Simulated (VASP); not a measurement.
# ThS2 (Pnma) in VASP: single point with LDA

Aim: the single point of ThS2 with LDA.

Everything below comes from runs of VASP 6.6.1. Logs are shortened: lines on timing, memory, paths and dates and some standing lists are left out, and cuts for length are marked.

## (1) The cell of the first run

The structure is orthorhombic, space group Pnma (No. 62). Conventional cell: a = 7.263 Å, b = 4.267 Å, c = 8.617 Å, α = 90.00°, β = 90.00°, γ = 90.00°. Within 3.6 Å of Th (site symmetry m) lie 9 S at 2.74 to 3.13 Å. Within 3.6 Å of S (site symmetry m) lie 4 Th at 2.74 to 2.95 Å and 8 S at 3.27 to 3.52 Å. S (site symmetry m) has 5 Th at 3.01 to 3.13 Å and 10 S at 3.27 to 3.83 Å within 4.0 Å.

## (2) Single point, LDA

The input, INCAR:

```
PREC = Accurate
ENCUT = 520
EDIFF = 1E-6
ISMEAR = 0
SIGMA = 0.01
LREAL = F
LASPH = T
NELM = 80
ALGO = Normal
ISIF = 2
LWAVE = F
LCHARG = F
GGA = CA
NBANDS = 60
LUSENCCL = F
```

The input, KPOINTS:

```
Automatic mesh
0
Gamma
  2 4 2
```

The input, POSCAR:

```
ThS2
1.0
    7.2630000000      0.0000000000      0.0000000000
    0.0000000000      4.2670000000      0.0000000000
    0.0000000000      0.0000000000      8.6170000000
Th S
4 8
Direct
    0.7500000000      0.7500000000      0.1250000000
    0.2500000000      0.2500000000      0.8750000000
    0.7500000000      0.2500000000      0.6250000000
    0.2500000000      0.7500000000      0.3750000000
    0.1500000000      0.7500000000      0.0680000000
    0.8500000000      0.2500000000      0.9320000000
    0.3500000000      0.2500000000      0.5680000000
    0.6500000000      0.7500000000      0.4320000000
    0.5350000000      0.7500000000      0.8200000000
    0.4650000000      0.2500000000      0.1800000000
    0.9650000000      0.2500000000      0.3200000000
    0.0350000000      0.7500000000      0.6800000000
```

Potentials or basis: VASP PAW LDA potentials, release 64 (Th, S).

Launch:

```sh
cat potpaw_LDA.64/Th/POTCAR potpaw_LDA.64/S/POTCAR > POTCAR
mpirun -np 1 vasp_std > vasp.out
```

OUTCAR:

```text
PREC = Accurate
   ENCUT = 520
   EDIFF = 1E-6
   ISMEAR = 0
   LREAL = F
   LASPH = T
   NELM = 80
   ISIF = 2
   GGA = CA

 ion  position               nearest neighbor table
   1  0.750  0.750  0.125-   8 2.74   6 2.80   6 2.80   5 2.95  10 3.01  10 3.01   9 3.06  11 3.13
                            11 3.13
   2  0.250  0.250  0.875-   7 2.74   5 2.80   5 2.80   6 2.95   9 3.01   9 3.01  10 3.06  12 3.13
                            12 3.13
   3  0.750  0.250  0.625-   6 2.74   8 2.80   8 2.80   7 2.95  12 3.01  12 3.01  11 3.06   9 3.13
                             9 3.13
   4  0.250  0.750  0.375-   5 2.74   7 2.80   7 2.80   8 2.95  11 3.01  11 3.01  12 3.06  10 3.13
                            10 3.13
   5  0.150  0.750  0.068-   4 2.74   2 2.80   2 2.80   1 2.95
   6  0.850  0.250  0.932-   3 2.74   1 2.80   1 2.80   2 2.95
   7  0.350  0.250  0.568-   2 2.74   4 2.80   4 2.80   3 2.95
   8  0.650  0.750  0.432-   1 2.74   3 2.80   3 2.80   4 2.95
   9  0.535  0.750  0.820-   2 3.01   2 3.01   1 3.06   3 3.13   3 3.13
  10  0.465  0.250  0.180-   1 3.01   1 3.01   2 3.06   4 3.13   4 3.13
  11  0.965  0.250  0.320-   4 3.01   4 3.01   3 3.06   1 3.13   1 3.13
  12  0.035  0.750  0.680-   3 3.01   3 3.01   4 3.06   2 3.13   2 3.13

  LATTYP: Found a simple orthorhombic cell.
 ALAT       =     4.2670000000
 B/A-ratio  =     1.7021326459
 C/A-ratio  =     2.0194516053

  Lattice vectors:

 A1 = (   0.0000000000,  -4.2670000000,   0.0000000000)
 A2 = (   7.2630000000,   0.0000000000,   0.0000000000)
 A3 = (   0.0000000000,   0.0000000000,   8.6170000000)

Analysis of symmetry for initial positions (statically):
=====================================================================
 Subroutine PRICEL returns:
 Original cell was already a primitive cell.

 Routine SETGRP: Setting up the symmetry group for a
 simple orthorhombic supercell.

 Subroutine GETGRP returns: Found  8 space group operations
 (whereof  2 operations were pure point group operations)
 out of a pool of  8 trial point group operations.

The static configuration has the point symmetry S_2 .
 The point group associated with its full space group is D_2h.

Analysis of symmetry for dynamics (positions and initial velocities):
=====================================================================
 Subroutine PRICEL returns:
 Original cell was already a primitive cell.

 Routine SETGRP: Setting up the symmetry group for a
 simple orthorhombic supercell.

 Subroutine GETGRP returns: Found  8 space group operations
 (whereof  2 operations were pure point group operations)
 out of a pool of  8 trial point group operations.

The dynamic configuration has the point symmetry S_2 .
 The point group associated with its full space group is D_2h.

 Subroutine INISYM returns: Found  8 space group operations
 (whereof  2 operations are pure point group operations),
 and found     1 'primitive' translations

----------------------------------------------------------------------------------------

                                     Primitive cell

  volume of cell :     267.0514

  direct lattice vectors                    reciprocal lattice vectors
     7.263000000  0.000000000  0.000000000     0.137684153  0.000000000  0.000000000
     0.000000000  4.267000000  0.000000000     0.000000000  0.234356691  0.000000000
     0.000000000  0.000000000  8.617000000     0.000000000  0.000000000  0.116049669

  length of vectors
     7.263000000  4.267000000  8.617000000     0.137684153  0.234356691  0.116049669

  position of ions in fractional coordinates (direct lattice)
     0.750000000  0.750000000  0.125000000
     0.250000000  0.250000000  0.875000000
     0.750000000  0.250000000  0.625000000
     0.250000000  0.750000000  0.375000000
     0.150000000  0.750000000  0.068000000
     0.850000000  0.250000000  0.932000000
     0.350000000  0.250000000  0.568000000
     0.650000000  0.750000000  0.432000000
     0.535000000  0.750000000  0.820000000
     0.465000000  0.250000000  0.180000000
     0.965000000  0.250000000  0.320000000
     0.035000000  0.750000000  0.680000000

  ion indices of the primitive-cell ions
   primitive index   ion index
                 1           1
                 2           2
                 3           3
                 4           4
                 5           5
                 6           6
                 7           7
                 8           8
                 9           9
                10          10
                11          11
                12          12

----------------------------------------------------------------------------------------

 KPOINTS: Automatic mesh

Automatic generation of k-mesh.
 Grid dimensions read from file:
 generate k-points for:    2    4    2

 Generating k-lattice:

  Cartesian coordinates                     Fractional coordinates (reciprocal lattice)
     0.068842076  0.000000000  0.000000000     0.500000000  0.000000000  0.000000000
     0.000000000  0.058589173  0.000000000     0.000000000  0.250000000  0.000000000
     0.000000000  0.000000000  0.058024835     0.000000000  0.000000000  0.500000000

  Length of vectors
     0.068842076  0.058589173  0.058024835

  Shift w.r.t. Gamma in fractional coordinates (k-lattice)
     0.000000000  0.000000000  0.000000000

 Subroutine IBZKPT returns following result:
 ===========================================

 Found     12 irreducible k-points:

 Following reciprocal coordinates:
            Coordinates               Weight
  0.000000  0.000000  0.000000      1.000000
  0.500000  0.000000  0.000000      1.000000
  0.000000  0.250000  0.000000      2.000000
  0.500000  0.250000  0.000000      2.000000
  0.000000  0.500000  0.000000      1.000000
  0.500000  0.500000  0.000000      1.000000
  0.000000  0.000000  0.500000      1.000000
  0.500000  0.000000  0.500000      1.000000
  0.000000  0.250000  0.500000      2.000000
  0.500000  0.250000  0.500000      2.000000
  0.000000  0.500000  0.500000      1.000000
  0.500000  0.500000  0.500000      1.000000
   k-points           NKPTS =     12   k-points in BZ     NKDIM =     12   number of bands    NBANDS=     60
   number of dos      NEDOS =    301   number of ions     NIONS =     12
   total plane-waves  NPLWV = 110592
   dimension x,y,z NGX =    54 NGY =   32 NGZ =   64
   dimension x,y,z NGXF=   108 NGYF=   64 NGZF=  128
   ions per type =               4   8
   NGX,Y,Z   is equivalent  to a cutoff of  12.36, 12.47, 12.35 a.u.
   NGXF,Y,Z  is equivalent  to a cutoff of  24.72, 24.93, 24.69 a.u.
 SYSTEM =  unknown system
   PREC   = accura    normal or accurate (medium, high low for compatibility)
   ISTART =      0    job   : 0-new  1-cont  2-samecut
   ICHARG =      2    charge: 1-file 2-atom 10-const
   ISPIN  =      1    spin polarized calculation?
   LNONCOLLINEAR =      F non collinear calculations
   LSORBIT =      F    spin-orbit coupling
   LASPH  =      T    aspherical Exc in radial PAW
   ENCUT  =  520.0 eV  38.22 Ry    6.18 a.u.  13.50  7.93 16.02*2*pi/ulx,y,z
   NELM   =     80;   NELMIN=  2; NELMDL= -5     # of ELM steps
   EDIFF  = 0.1E-05   stopping-criterion for ELM
   LREAL  =      F    real-space projection
   EDIFFG = 0.1E-04   stopping-criterion for IOM
   NSW    =      0    number of steps for IOM
   IBRION =     -1    ionic relax: 0-MD 1-quasi-New 2-CG
   NFREE  =      0    steps in history (QN), initial steepest desc. (CG)
   ISIF   =      2    stress and relaxation
   ISYM   =      2    0-nonsym 1-usesym 2-fastsym
   POTIM  = 0.5000    time-step for ionic-motion
   TEBEG  =    0.0;   TEEND  =   0.0 temperature during run
   PSTRESS=    0.0 pullay stress
   NELECT =      96.0000    total number of electrons
   NUPDOWN=      -1.0000    fix difference up-down
   EMIN   =  10.00;   EMAX   =-10.00  energy-range for DOS
   EFERMI =   0.00;   METHOD = LEGACY
   ISMEAR =     0;   SIGMA  =   0.01  broadening in eV -4-tet -1-fermi 0-gaus
   EFERMI_NEDOS =   21; number of points for ismear=-14 and -15
   IALGO  =     38    algorithm
   IMIX   =      4    mixing-type and parameters
     AMIX     =   0.40;   BMIX     =  1.00
     AMIX_MAG =   1.60;   BMIX_MAG =  1.00
  volume/ion in A,a.u.               =      22.25       150.18
  Fermi-wavevector in a.u.,A,eV,Ry     =   1.164038  2.199712 18.435668  1.354983
  Thomas-Fermi vector in A             =   2.300580
   LORBIT       =      0    0 simple, 1 ext, 2 COOP (PROOUT), +10 PAW based schemes
   GGA     = CA    functional components
   LHFCALC =     F    Hartree Fock is set to
   AEXX    =    0.0000 exact exchange contribution
   IVDW    =     0    specifies the selected vdW correction
   LEPSILON=     F    determine dielectric tensor
   LRPA    =     F    only Hartree local field effects (RPA)
 non-spin polarized calculation
 Gauss-broadening in eV      SIGMA  =   0.01
  energy-cutoff  :      520.00
  volume of cell :      267.05
 maximum number of plane-waves:      7224
   NGX = 27   NGY = 15   NGZ = 33

 number of electron      96.0000005 magnetization

 Free energy of the ion-electron system (eV)
  ---------------------------------------------------
  ext. energy  EPLUGINS =         0.00000000
  ---------------------------------------------------
  free energy    TOTEN  =       -94.80886936 eV

  energy without entropy =      -94.80886936  energy(sigma->0) =      -94.80886936

 E-fermi :   6.5645     XC(G=0): -10.7949

 val. band max:        6.4079572325   @ k =   0.0000   0.0000   0.0000
 cond. band min:       6.9188485292   @ k =   0.0000   0.0000   0.0000
 fundamental gap:      0.5108912967
 Fermi energy:         6.5645472347

 k-point     1 :       0.0000    0.0000    0.0000
  band No.  band energies     occupation
      1     -32.7023      2.00000
      2     -32.6928      2.00000
      3     -32.6869      2.00000
      4     -32.6866      2.00000
      5     -11.4472      2.00000
      6     -11.2952      2.00000
[... 52 lines left out ...]
     59       8.9462      0.00000
     60       8.9481      0.00000

 k-point     2 :       0.5000    0.0000    0.0000
  band No.  band energies     occupation
      1     -32.6945      2.00000
      2     -32.6945      2.00000
      3     -32.6898      2.00000
      4     -32.6898      2.00000
      5     -11.4345      2.00000
      6     -11.4345      2.00000
[... 52 lines left out ...]
     59       8.8909      0.00000
     60       8.8912      0.00000

 k-point     3 :       0.0000    0.2500    0.0000
  band No.  band energies     occupation
      1     -32.6961      2.00000
      2     -32.6893      2.00000
      3     -32.6821      2.00000
      4     -32.6819      2.00000
      5     -11.3507      2.00000
      6     -11.1711      2.00000
[... 556 lines left out ...]
     59       8.9534      0.00000
     60       8.9669      0.00000

 k-point    12 :       0.5000    0.5000    0.5000
  band No.  band energies     occupation
      1     -32.6826      2.00000
      2     -32.6826      2.00000
      3     -32.6826      2.00000
      4     -32.6826      2.00000
      5     -11.3132      2.00000
      6     -11.3132      2.00000
[... 52 lines left out ...]
     59       8.9525      0.00000
     60       8.9615      0.00000

------------------------ aborting loop because EDIFF is reached ----------------------------------------

  FORCE on cell =-STRESS in cart. coord.  units (eV):
  Direction    XX          YY          ZZ          XY          YZ          ZX
  --------------------------------------------------------------------------------------
  -------------------------------------------------------------------------------------
  Total       -9.6591102     -9.0467398     -6.5396665      0.0000000      0.0000000      0.0000000
  in kB      -57.9499307    -54.2760085    -39.2347962      0.0000000      0.0000000      0.0000000
  external PRESSURE =     -50.4869118 kB  Pullay stress =       0.0000000 kB

 VOLUME and BASIS-vectors are now :
 -----------------------------------------------------------------------------
  energy-cutoff  :      520.00
  volume of cell :      267.05
      direct lattice vectors                 reciprocal lattice vectors
     7.263000000  0.000000000  0.000000000     0.137684153  0.000000000  0.000000000
     0.000000000  4.267000000  0.000000000     0.000000000  0.234356691  0.000000000
     0.000000000  0.000000000  8.617000000     0.000000000  0.000000000  0.116049669

 POSITION                                       TOTAL-FORCE (eV/Angst)
 -----------------------------------------------------------------------------------
      5.44725      3.20025      1.07713         0.204822      0.000000     -0.391366
      1.81575      1.06675      7.53988        -0.204822      0.000000      0.391366
      5.44725      1.06675      5.38563        -0.204822      0.000000     -0.391366
      1.81575      3.20025      3.23138         0.204822     -0.000000      0.391366
      1.08945      3.20025      0.58596        -0.413422      0.000000     -0.313673
      6.17355      1.06675      8.03104         0.413422      0.000000      0.313673
      2.54205      1.06675      4.89446         0.413422      0.000000     -0.313673
      4.72095      3.20025      3.72254        -0.413422     -0.000000      0.313673
      3.88570      3.20025      7.06594        -0.152747      0.000000      0.527682
      3.37730      1.06675      1.55106         0.152747     -0.000000     -0.527682
      7.00880      1.06675      2.75744         0.152747      0.000000      0.527682
      0.25420      3.20025      5.85956        -0.152747     -0.000000     -0.527682
 -----------------------------------------------------------------------------------
    total drift:                                0.000000     -0.000000     -0.000000

  FREE ENERGIE OF THE ION-ELECTRON SYSTEM (eV)
  ---------------------------------------------------
  free  energy   TOTEN  =       -94.8088693561 eV

  energy  without entropy=      -94.8088693561  energy(sigma->0) =      -94.80886936
```

Run time: 86 s. Hardware: 1 × NVIDIA H100 80GB with 1 thread of AMD EPYC 7R13 (Zen 3), shared host; peak memory 1.5 GiB.

Results:

```
Free energy            : -94.8089 eV
Pressure               : -5.0 GPa
Largest force          : 0.549 eV/Å
Band gap on the k mesh : 0.51 eV
```

Forces on the atoms (eV/Å):
```
Th   0.205  0.000 -0.391
Th  -0.205  0.000  0.391
Th  -0.205  0.000 -0.391
Th   0.205  0.000  0.391
S   -0.413  0.000 -0.314
S    0.413  0.000  0.314
S    0.413  0.000 -0.314
S   -0.413  0.000  0.314
S   -0.153  0.000  0.528
S    0.153  0.000 -0.528
S    0.153  0.000  0.528
S   -0.153  0.000 -0.528
```

Caveat: the k points lie up to 0.43 Å⁻¹ apart; spin-orbit coupling is left out, which moves the levels of the heavy elements. Expect the measured gap to be larger: semilocal functionals such as LDA lack the derivative discontinuity.
